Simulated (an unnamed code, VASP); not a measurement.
NaHg2 in VASP and in the unnamed code

```xyz
3
Lattice="5.0290 0.0000 0.0000 -2.5145 4.3552 0.0000 0.0000 0.0000 3.2304" Properties=species:S:1:pos:R:3 pbc="T T T"
Na    0.0000    0.0000    0.0000
Hg    0.0000    2.9035    1.6152
Hg    2.5145    1.4517    1.6152
```

Alike in both runs: task single point; functional PBE; k mesh 8 × 8 × 10; occupations fermi-dirac, width 0.05 eV; no spin polarisation.

```csv
,VASP,unnamed code
version,VASP 6.6.1,unnamed code
potentials or method,"VASP PAW PBE potentials, release 64 (Na_pv, Hg), cutoff 520 eV","all-electron LAPW, scalar-relativistic"
```

```csv
,VASP,unnamed code,unnamed code less VASP
pressure (GPa),3.0,2.8,-0.17
largest component of the traceless stress (GPa),0.63,0.53,-0.098
```

The unnamed code ran all-electron here, so the differences hold the error of VASP's frozen core and of both bases.

The runs have no spin-orbit coupling, so splittings on Hg are missing.
